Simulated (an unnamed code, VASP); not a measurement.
**BiTeBr in two plane-wave programs**

One calculation is typed for both programs; each brings its own data sets and cutoff. How far apart do they land? The cell is taken from a series of VASP runs on this material, whose earlier steps may have relaxed, scaled or displaced it; both programs get it as it stands.

Main program and level: unnamed code; plane waves, with VASP 6.6.1 beside it; relaxation of cell and atoms at r2SCAN and zone-centre phonons at r2SCAN.

### Step 1. The starting structure

The structure is trigonal, space group P3m1 (No. 156). The conventional cell has a = 4.310 Å, b = 4.310 Å, c = 6.808 Å, α = 90.00°, β = 90.00°, γ = 120.00°. Nearest to Bi lie 3 Te at 3.03 Å and 3 Br at 3.11 Å. Nearest to Te lie 3 Bi at 3.03 Å. Br has 3 Bi at 3.11 Å nearest. Farther neighbours and most contacts between anions are not listed.

Structure file:

```xyz
3
Lattice="4.3096 0.0000 0.0000 -2.1548 3.7322 0.0000 0.0000 0.0000 6.8078" Properties=species:S:1:pos:R:3 pbc="T T T"
Bi    0.0000    0.0000    0.0419
Te    0.0000    2.4882    1.7764
Br    2.1548    1.2441    4.9896
```

### Step 2. VASP: relaxation of cell and atoms, r2SCAN

The relaxed volume is the usual yardstick between codes: its relative difference is about their pressure difference at one cell divided by the bulk modulus.

Lines of VASP's logs that name or quote its potential files are left out.

Input file INCAR:

```
SYSTEM = BiTeBr
PREC = Accurate
ENCUT = 450
EDIFF = 1E-07
NELM = 100
ISMEAR = 0
SIGMA = 0.03
LREAL = .FALSE.
ALGO = Normal
METAGGA = R2SCAN
LASPH = .TRUE.
NBANDS = 20
LORBIT = 11
LWAVE = .FALSE.
LCHARG = .FALSE.
KPAR = 2
IBRION = 2
NSW = 50
ISIF = 3
EDIFFG = -0.002
```

Input file POSCAR:

```
BiTeBr
1.0
    4.3096251506      0.0000000000      0.0000000000
   -2.1548125753      3.7322448612      0.0000000000
    0.0000000000      0.0000000000      6.8077732200
Bi Te Br
1 1 1
Direct
    0.0000000000      0.0000000000      0.0061479500
    0.3333333333      0.6666666667      0.2609319900
    0.6666666667      0.3333333333      0.7329200600
```

Input file KPOINTS:

```
Automatic mesh
0
Gamma
6 6 4
0 0 0
```

PAW data sets: Bi_d, Te and Br (PBE family, release 64).

Launch:

```
$ mpirun -np 2 vasp_std
```

Numbers of over 12 decimals in the logs are rounded to 6 here.

Log:

```text
[banner, memory and clock lines left out]
running    2 mpi-ranks, on    1 nodes
 distrk:  each k-point on    1 cores,    2 groups
 distr:  one band on    1 cores,    1 groups

 POSCAR found type information on POSCAR BiTeBr
 POSCAR found :  3 types and       3 ions
|                                                                             |
|               ----> ADVICE to this user running VASP <----                  |
|                                                                             |
|     You enforced a specific xc type in the INCAR file but a different       |
|     [... a line on the potential file left out ...]
|     I HOPE YOU KNOW WHAT YOU ARE DOING!                                     |
|                                                                             |

 LDA part: xc-table for (None), standard interpolation
 POSCAR, INCAR and KPOINTS ok, starting setup
 FFT: planning ... GRIDC
 FFT: planning ... GRID_SOFT
 FFT: planning ... GRID
 WAVECAR not read
 entering main loop
       N       E                     dE             d eps       ncg     rms          rms(c)
DAV:   1     0.126626791096E+03    0.12663E+03   -0.11945E+04   968   0.118E+03
DAV:   2    -0.842988773442E+02   -0.21093E+03   -0.20364E+03  1120   0.307E+02
DAV:   3    -0.104433474100E+03   -0.20135E+02   -0.19881E+02  1188   0.105E+02
DAV:   4    -0.105007934965E+03   -0.57446E+00   -0.57387E+00  1116   0.211E+01
DAV:   5    -0.105029676499E+03   -0.21742E-01   -0.21740E-01  1404   0.393E+00    0.470E+00
DAV:   6    -0.988272168168E+02    0.62025E+01   -0.18611E+00  1076   0.171E+01    0.387E+00
DAV:   7    -0.988377220392E+02   -0.10505E-01   -0.48637E-01  1132   0.365E+00    0.159E+00
DAV:   8    -0.988494261238E+02   -0.11704E-01   -0.51326E-02  1052   0.169E+00    0.807E-01
DAV:   9    -0.988528286759E+02   -0.34026E-02   -0.96187E-03  1136   0.815E-01    0.150E-01
DAV:  10    -0.988531686526E+02   -0.33998E-03   -0.15384E-03  1132   0.232E-01    0.895E-02
DAV:  11    -0.988532460949E+02   -0.77442E-04   -0.29750E-04  1092   0.118E-01    0.351E-02
DAV:  12    -0.988532510112E+02   -0.49163E-05   -0.31209E-05  1496   0.442E-02    0.147E-02
DAV:  13    -0.988532524310E+02   -0.14198E-05   -0.35137E-06  1104   0.160E-02    0.740E-03
DAV:  14    -0.988532524361E+02   -0.51473E-08   -0.15456E-06  1276   0.121E-02    0.383E-03
DAV:  15    -0.988532527363E+02   -0.30019E-06   -0.50086E-07  1100   0.606E-03    0.939E-04
DAV:  16    -0.988532527071E+02    0.29225E-07   -0.34657E-08   660   0.119E-03
   1 F= -.98853253E+02 E0= -.98853253E+02  d E =-.988533E+02
[... from here on, the cycles between the ionic steps are left out ...]
   2 F= -.98853511E+02 E0= -.98853511E+02  d E =-.257971E-03
   8 F= -.98853655E+02 E0= -.98853655E+02  d E =-.525674E-04
   9 F= -.98853680E+02 E0= -.98853680E+02  d E =-.775648E-04
  10 F= -.98853690E+02 E0= -.98853690E+02  d E =-.103452E-04
  11 F= -.98853707E+02 E0= -.98853707E+02  d E =-.274908E-04
  12 F= -.98853708E+02 E0= -.98853708E+02  d E =-.284735E-04
  13 F= -.98853716E+02 E0= -.98853716E+02  d E =-.726852E-05
  14 F= -.98853730E+02 E0= -.98853730E+02  d E =-.218496E-04
  15 F= -.98853727E+02 E0= -.98853727E+02  d E =-.189432E-04
  16 F= -.98853734E+02 E0= -.98853734E+02  d E =-.257864E-04
  17 F= -.98853737E+02 E0= -.98853737E+02  d E =-.275779E-05
 trial-energy change:   -0.000003  1 .order   -0.000003   -0.000003   -0.000002
 step:   1.8826(harm=  1.8826)  dis= 0.00056  next Energy=   -98.853738 (dE=-0.380E-05)
 bond charge predicted
       N       E                     dE             d eps       ncg     rms          rms(c)
DAV:   1    -0.988537375574E+02   -0.57935E-06   -0.11000E-03  1056   0.194E-01    0.146E-02
DAV:   2    -0.988537391358E+02   -0.15785E-05   -0.45989E-05  1260   0.620E-02    0.753E-03
DAV:   3    -0.988537382065E+02    0.92935E-06   -0.24360E-06  1276   0.156E-02    0.341E-03
DAV:   4    -0.988537381136E+02    0.92882E-07   -0.66112E-07  1268   0.950E-03
  18 F= -.98853738E+02 E0= -.98853738E+02  d E =-.394276E-05
 curvature:  -1.28 expect dE=-0.209E-05 dE for cont linesearch -0.972E-07
 trial: gam= 0.00000 g(F)=  0.140E-06 g(S)=  0.149E-05 ort =-0.646E-06 (trialstep = 0.101E+01)
 search vector abs. value=  0.163E-05
 reached required accuracy - stopping structural energy minimisation
```

OUTCAR, selected parts (step 2):

```text
ion  position               nearest neighbor table
   1  0.000  0.000  0.006-   2 3.03   2 3.03   2 3.03   3 3.11   3 3.11   3 3.11
   2  0.333  0.667  0.261-   1 3.03   1 3.03   1 3.03
   3  0.667  0.333  0.733-   1 3.11   1 3.11   1 3.11

  LATTYP: Found a hexagonal cell.
 ALAT       =     4.3096251506
 C/A-ratio  =     1.5796671363

 Subroutine GETGRP returns: Found  6 space group operations
 (whereof  6 operations were pure point group operations)

The static configuration has the point symmetry C_3v.

 Found     24 irreducible k-points:

   k-points           NKPTS =     24   k-points in BZ     NKDIM =     24   number of bands    NBANDS=     20

   dimension x,y,z NGX =    30 NGY =   30 NGZ =   48
   dimension x,y,z NGXF=    60 NGYF=   60 NGZF=   96

   ENCUT  =  450.0 eV  33.07 Ry    5.75 a.u.   7.45  7.45 11.78*2*pi/ulx,y,z

   NELECT =      28.0000    total number of electrons

 k-points in reciprocal lattice and weights: Automatic mesh
   0.00000000  0.00000000  0.00000000       0.007
   0.16666667 -0.00000000  0.00000000       0.042
   0.33333333 -0.00000000  0.00000000       0.042
   0.50000000  0.00000000  0.00000000       0.021
   0.16666667  0.16666667  0.00000000       0.042
   0.33333333  0.16666667  0.00000000       0.083
   0.33333333  0.33333333  0.00000000       0.014
   0.00000000  0.00000000  0.25000000       0.014
   0.16666667 -0.00000000  0.25000000       0.042
[...]
0.33333333  0.16666667  0.50000000       0.083
   0.33333333  0.33333333  0.50000000       0.014

 average (electrostatic) potential at core
       1-114.5737       2 -95.6239       3 -66.7328

 E-fermi :   2.8741

 k-point     1 :       0.0000    0.0000    0.0000
  band No.  band energies     occupation
    ...
     10       0.8882      2.00000
     11       0.8882      2.00000
     12       2.0699      2.00000
     13       2.1235      2.00000
     14       2.1235      2.00000
     15       4.6128      0.00000
     16       5.3695      0.00000
     17       5.3695      0.00000
     18       9.6970      0.00000
     19      10.5656      0.00000
    ...

 k-point     2 :       0.1667   -0.0000    0.0000
  band No.  band energies     occupation
    ...
     10       0.5295      2.00000
     11       0.6112      2.00000
     12       1.8148      2.00000
     13       2.0066      2.00000
     14       2.4888      2.00000
     15       4.8708      0.00000
     16       5.6782      0.00000
     17       5.7065      0.00000
     18       9.3601      0.00000
     19      10.3972      0.00000
    ...

 k-point     3 :       0.3333   -0.0000    0.0000
  band No.  band energies     occupation
    ...
     10      -0.1948      2.00000
     11       0.1500      2.00000
     12       1.3048      2.00000
     13       1.8122      2.00000
     14       2.2397      2.00000
     15       5.0091      0.00000
     16       6.0192      0.00000
     17       6.6635      0.00000
     18       8.4553      0.00000
     19      10.8130      0.00000
    ...

  Total        0.0056732      0.0056732      0.0053278      0.0000000      0.0000000      0.0000000
  in kB        0.0822614      0.0822614      0.0772535      0.0000000      0.0000000      0.0000000
  external PRESSURE =       0.0805921 kB  Pullay stress =       0.0000000 kB

  energy-cutoff  :      450.00
  volume of cell :      110.49
      direct lattice vectors                 reciprocal lattice vectors
     4.317700439 -0.000000000 -0.000000000     0.231604766  0.133717074 -0.000000000
    -2.158850219  3.739238266  0.000000000     0.000000000  0.267434148  0.000000000
     0.000000000 -0.000000000  6.843947193    -0.000000000 -0.000000000  0.146114511

 POSITION                                       TOTAL-FORCE (eV/Angst)
 -----------------------------------------------------------------------------------
      0.00000     -0.00000      0.04430        -0.000000      0.000000     -0.000669
     -0.00000      2.49283      1.77340         0.000000     -0.000000      0.001390
      2.15885      1.24641      5.02625        -0.000000      0.000000     -0.000720
 -----------------------------------------------------------------------------------
    total drift:                                0.000000      0.000000      0.001878

  FREE ENERGIE OF THE ION-ELECTRON SYSTEM (eV)
  ---------------------------------------------------
  free  energy   TOTEN  =       -98.8537381136 eV

  energy  without entropy=      -98.8537381136  energy(sigma->0) =      -98.85373811

 reached required accuracy - stopping structural energy minimisation

 total charge
# of ion       s       p       d       tot
------------------------------------------
    1        1.593   1.043   9.943  12.579
    2        1.399   1.968   0.021   3.389
    3        1.614   3.248   0.011   4.873
--------------------------------------------------
tot          4.607   6.259   9.975  20.840

[... 3 further parts left out ...]
```

### Step 3. The unnamed code: relaxation of cell and atoms, r2SCAN

The unnamed code runs on its default PAW (the set named soft_2) files.

The same cell, functional, mesh and smearing now go to the unnamed code, which takes its cutoff from its data sets.

Input file input.yaml:

```yaml
crystal:
  lattice:
    - [4.3096251506, 0.0, 0.0]
    - [-2.1548125753, 3.7322448612, 0.0]
    - [0.0, 0.0, 6.80777322]
  atoms:
    - { symbol: Bi, position: [0.0, 0.0, 0.00614795] }
    - { symbol: Te, position: [0.3333333333, 0.6666666667, 0.26093199] }
    - { symbol: Br, position: [0.6666666667, 0.3333333333, 0.73292006] }
hamiltonian:
  xc: r2scan
  pseudopotentials: { kind: paw }
kpoints:
  mp_grid: { grid: [6, 6, 4] }
scf:
  occupations: { method: gaussian, width: 0.03 }
relax:
  f_tol: 0.01
  max_steps: 60
  cell: { stress_tol: 0.05 }
output:
  forces: true
  stress: true
  write_density: true
  write_potential: true
  elf: true
  volumetric_format: npy
```

Launch:

```
$ dft run input.yaml --threads 4 --pin off --max-ram 9216MiB --backend cpu --events-out ev --progress --plain --runs-dir out
```

Log:

```text
Engine: dft, aarch64-unknown-linux-gnu
Pseudopotentials: kind: paw
Pseudopotential: Bi, paw, valence charge 15, recommended cutoff 500 eV (meta_gga), Bi.paw
Pseudopotential: Te, paw, valence charge 16, recommended cutoff 500 eV (meta_gga), Te.paw
Pseudopotential: Br, paw, valence charge 7, recommended cutoff 500 eV (meta_gga), Br.paw
Functional definition: r2SCAN
  parameter k0 = 0.174
  parameter k1 = 0.065
  parameter a1 = 4.9479
  exchange = r2scan_x(k0 = k0, k1 = k1, a1 = a1)
  correlation = r2scan_c
Crystal: 3 atoms, lattice volume = 109.500 Å³
Basis set: ecut = 500 eV, 2791 PW (Γ), exchange–correlation on 128×128×200 points (64 copies of the dense FFT grid, shifted against one another)
Bands: 23, of which v1, the nominal top of the filled ones, is band 19 counted from 1 (18 counted from 0)
Symmetry: 6 space group operations
Space group: P3m1 (ITA 156), of the structure as read, at distance tolerance 4.8e-5 Å
k-points: 24 of 144 (time reversal used)
Non-local potential: Bi, projectors of the file, l = 0: 2, l = 1: 2, l = 2: 2, l = 3: 2
Non-local potential: Te, projectors of the file, l = 0: 2, l = 1: 2, l = 2: 2, l = 3: 2
Non-local potential: Br, projectors of the file, l = 0: 2, l = 1: 2, l = 2: 2
PAW form: soft (Blöchl's): semilocal exchange-correlation on the pseudo side does not see the compensation charge
PAW frozen core: Bi, regenerated for the run's functional (the file was generated under x = pbe(κ = 0.804, μ = 0.219515), c = pbe(β = 0.066725))
PAW frozen core: Te, regenerated for the run's functional (the file was generated under x = pbe(κ = 0.804, μ = 0.219515), c = pbe(β = 0.066725))
PAW frozen core: Br, regenerated for the run's functional (the file was generated under x = pbe(κ = 0.804, μ = 0.219515), c = pbe(β = 0.066725))
PAW one-centre angular grid: Bi, 590 points (default); XC on 160 Gauss nodes
PAW one-centre angular grid: Te, 590 points (default); XC on 160 Gauss nodes
PAW one-centre angular grid: Br, 302 points (default); XC on 160 Gauss nodes
Initial density: superposition of atomic densities (neutral atoms: chi_scale 0, normalization atom), corrected by the library's trained network
Initial wavefunctions: pseudopotential atomic-orbital guess
Functional: x = r2scan, c = r2scan; τ floored in thin density (d = 2e-4 eV/Å³)
SCF iter   1: F=—  HF=-22200.413622 eV  |F-HF|=—  |Δ(HF+E_count)|=         —  Δρ=3.72e-3  dr2=3.51e-2  dr2_τ=6.13e-3  ethr=1.77e-3  ⟨swp⟩=7.8  Hψ=3054  notcnv=0
preconditioner: auto → Resta (q_TF=auto, 2.287 Å⁻¹)  ε∞=3.6  [insulator: Δε(μ)=1.585 eV  Ē_g=9.337 eV  σ=0.030 eV  W_gap=1.00  n_scr=22 (ndim 8)  ℏωp=15.1 eV  f_vac=0.072  D(μ)=0.00/eV (n_scr^D=0)  ε∞_Penn≈3.6]
SCF iter   2: F=—  HF=-22200.417645 eV  |F-HF|=—  |Δ(HF+E_count)|=   4.02e-3  Δρ=1.80e-3  dr2=5.83e-3  dr2_τ=1.78e-4  ethr=9.23e-5  ⟨swp⟩=3.1  Hψ=974  notcnv=0
SCF iter   3: F=—  HF=-22200.417772 eV  |F-HF|=—  |Δ(HF+E_count)|=   1.27e-4  Δρ=5.01e-4  dr2=2.54e-4  dr2_τ=9.20e-6  ethr=1.53e-5  ⟨swp⟩=2.2  Hψ=877  notcnv=0
SCF iter   4: F=—  HF=-22200.417871 eV  |F-HF|=—  |Δ(HF+E_count)|=   9.93e-5  Δρ=1.40e-4  dr2=4.38e-5  dr2_τ=6.53e-7  ethr=6.69e-7  ⟨swp⟩=3.0  Hψ=1080  notcnv=0
SCF iter   5: F=—  HF=-22200.417864 eV  |F-HF|=—  |Δ(HF+E_count)|=   7.28e-6  Δρ=5.07e-5  dr2=4.28e-6  dr2_τ=1.38e-7  ethr=1.15e-7  ⟨swp⟩=2.0  Hψ=1005  notcnv=0
SCF iter   6: F=—  HF=-22200.417866 eV  |F-HF|=—  |Δ(HF+E_count)|=   1.89e-6  Δρ=1.60e-5  dr2=3.32e-7  dr2_τ=1.06e-8  ethr=1.13e-8  ⟨swp⟩=2.0  Hψ=744  notcnv=0
SCF iter   7: F=-22200.417866 eV  HF=-22200.417866 eV  |F-HF|=1.03e-8  |Δ(HF+E_count)|=   2.96e-7  Δρ=3.70e-6  dr2=2.67e-8  dr2_τ=4.86e-10  ethr=2.63e-10  ⟨swp⟩=10.4  Hψ=4247  notcnv=0
SCF 1 converged in 7 iterations: F = -22200.417866 eV  dr2 = 2.67e-8
  greatest PAW one-centre occupation: 0.997 electrons in one spin orbital (limit 2), on the Te atom at site 1 (counted from 0), in its partial waves of l = 2
relax step   1: F+E_penalty+E_count = -22200.41786597 eV  Δ(F+E_penalty+E_count) = +0.000e0 eV  max|allowed force component| = 5.339e-2 eV/Å  Δτ_max = 0.0000 Å  P = +0.127 GPa  Ω = 109.500 Å³  (7 SCF iters, dr2 threshold 1.00e-7 eV, accepted)
[...]
relax step   2: F+E_penalty+E_count = -22200.41783732 eV  Δ(F+E_penalty+E_count) = +2.865e-5 eV  max|allowed force component| = 7.712e-2 eV/Å  Δτ_max = 0.0227 Å  P = +0.094 GPa  Ω = 110.730 Å³  energy of the carried Pulay correction = -1.462e-4 eV  (6 SCF iters, dr2 threshold 1.78e-7 eV, accepted)
[...]
relax step   3: F+E_penalty+E_count = -22200.41837510 eV  Δ(F+E_penalty+E_count) = -5.378e-4 eV  max|allowed force component| = 7.028e-3 eV/Å  Δτ_max = 0.0102 Å  P = +0.025 GPa  Ω = 110.395 Å³  energy of the carried Pulay correction = -1.065e-4 eV  (5 SCF iters, dr2 threshold 3.00e-7 eV, accepted)
[...]
relax step   4: F+E_penalty+E_count = -22200.41838895 eV  Δ(F+E_penalty+E_count) = -1.385e-5 eV  max|allowed force component| = 1.019e-3 eV/Å  Δτ_max = 0.0011 Å  P = +0.007 GPa  Ω = 110.487 Å³  energy of the carried Pulay correction = -1.174e-4 eV  (6 SCF iters, dr2 threshold 7.16e-9 eV, accepted)
[...]
relax step   5: F+E_penalty+E_count = -22200.41838568 eV  Δ(F+E_penalty+E_count) = +3.273e-6 eV  max|allowed force component| = 2.683e-3 eV/Å  Δτ_max = 0.0026 Å  P = -0.006 GPa  Ω = 110.643 Å³  energy of the carried Pulay correction = -1.359e-4 eV  (8 SCF iters, accepted)
[...]
relax step   6: F+E_penalty+E_count = -22200.41852146 eV  Δ(F+E_penalty+E_count) = -1.358e-4 eV  max|allowed force component| = 2.671e-3 eV/Å  Δτ_max = 0.0000 Å  P = -0.005 GPa  Ω = 110.643 Å³  stress off target by 7.12e-3 GPa  SCF on the basis re-selected at this cell (its energy is not comparable with the rows above)  (6 SCF iters)
basis re-selected at this cell: Δ(F+E_penalty+E_count) = -1.358e-4 eV, ΔP = +0.001 GPa vs the last step (what re-selecting the basis moved, of the pressure what is left beyond the Pulay correction that the steps carried, after the strain that the cell walked since its last selection, with what the two solves' SCF thresholds leave and, on support functions, any second-order correction that the steps lacked; it is no m [...]
SCF converged after 6 iterations
Free energy (F): -22200.418521 eV
Harris-Foulkes:  -22200.418521 eV  (|F-HF|=3.64e-12)
Internal energy: -22200.418521 eV  (E = F + TS)
E sigma→0 (E₀):  -22200.418521 eV
Fermi energy:    6.024275 eV
--- Per-component energies (eV) ---
  E_band       = -495.703306
  E_kinetic    = 612.821601
  E_local      = -3838.288330  (includes V_loc(G=0)·N_el)
  E_nonlocal   = 322.532728
  E_hartree    = 1731.633374
  E_xc         = -506.521082
  E_vxc        = -382.105737  (∫ρ·V_xc dr)
  E_paw        = -17644.731469  (= ΣΔE_a)
  E_vpaw       = -697.309508  (= ΣTr[D̂ρ^β])
  E_aug_tail   = -0.000327  (compensation charges beyond the density's cutoff)
  E_vtau       = 23.379512  (kinetic-family band-sum trace: ∫τ·v_τ [+ j·A + Jᵃ·Aᵃ] dr)
  E_ewald      = -2878.867224
  E_core_change = 1.002209  (= ΣΔE_core)
  E_smearing   = -0.000000  (= −TS)
  E_closure    = 0.000000  (closes the sum)
  Σ components = -22200.418521   (vs F -22200.418521, Δ=0.00e0)
--- Forces (eV/Å), atoms counted from 1 ---
  atom   1  Bi     0.00000000     0.00000000     0.00267146
  atom   2  Te     0.00000000     0.00000000    -0.00266868
  atom   3  Br    -0.00000000    -0.00000000    -0.00000126
  max |Σ_I F_I| component: 1.52e-6 eV/Å
--- Stress (GPa, compression-positive) ---
       -0.007115      -0.000000       0.000000
       -0.000000      -0.007115       0.000000
        0.000000       0.000000      -0.002123
  P = ⅓ Tr σ = -0.0055 GPa (-0.055 kbar)
--- Band table (eV; the first three rows and the last of 24) ---
  k-point 0: bands = [... 15 lower, 3.3982, 4.5761, 4.6323, 4.6323, 7.1294, 7.8795, 7.8795, 12.2009]
  k-point 1: bands = [... 15 lower, 3.3880, 4.6708, 4.6708, 4.9308, 6.9844, 7.7979, 7.7979, 12.2508]
  k-point 2: bands = [... 15 lower, 3.3783, 4.7101, 4.7101, 5.2335, 6.8151, 7.7174, 7.7174, 12.0907]
  k-point 23: bands = [... 15 lower, 1.7799, 3.9410, 4.3644, 4.7665, 7.8699, 8.7993, 9.1026, 12.8537]
--- Relaxed structure (5 steps of the walk, 5 accepted, 1 SCFs on fresh bases) ---
  F+E_penalty+E_count = -22200.41852146 eV   max|allowed force component| = 2.671e-3 eV/Å   (the final SCF, on the basis selected at the relaxed cell)
  cell:  # Å, volume = 110.6435 Å³
    - [4.318911, 0, 2.633409141049989e-18]
    - [-2.159455, 3.740286, -1.7640496317124628e-19]
    - [4.159909876446306e-18, 2.0799549382232126e-18, 6.849309]
  atoms:
    - { symbol: Bi, position: [0, 0, 0.0065671] }
    - { symbol: Te, position: [0.333333, 0.666667, 0.258656] }
    - { symbol: Br, position: [0.666667, 0.333333, 0.734777] }
```

The job ended after 24 s (4 threads of Arm Neoverse V1, shared host; peak memory 0.61 GiB; 92 s of CPU time).

### Step 4. Differences

Known differences besides the potentials themselves: VASP keeps PBE cores, the unnamed code makes them for the functional; both relaxations stop at a tolerance, which leaves soft axes loose, and VASP keeps its plane-wave basis; the data sets hold 38 valence electrons in the unnamed code (default PAW (the set named soft_2) files) and 28 in VASP; the cutoff is 500 eV in the unnamed code and 450 eV in VASP; the unnamed code adds a Pulay correction to the stress that steers its cell, VASP none. Total energies have different zeros and are not compared.

Compared:

| quantity | unnamed code | VASP | difference |
| --- | --- | --- | --- |
| volume (Å³) | 110.64 | 110.49 | +0.13 % |
| edge a after relaxation, in the typed setting (Å) | 4.319 | 4.318 | +0.03 % |
| edge c after relaxation, in the typed setting (Å) | 6.849 | 6.844 | +0.08 % |

The walks stopped with -0.01 GPa left in the unnamed code and 0.01 GPa in VASP; each walk ends within a tolerance, so the volume difference is uncertain by about these residues over the bulk modulus, most in soft cells.

(Part 1 of 2 ends here.)

[Lines on the potential files, build, host, timing and source positions are cut from VASP's logs without a mark.]

[Logs are printed without paths, hosts, clocks, repeated set-up lines and the standing remarks that a program may print on its own settings, such as how far it seeks lower states.]

[Hosts, paths, dates, database ids (printed as entryN), source tags and the programs' standing remarks are cut or masked in the printed files.]
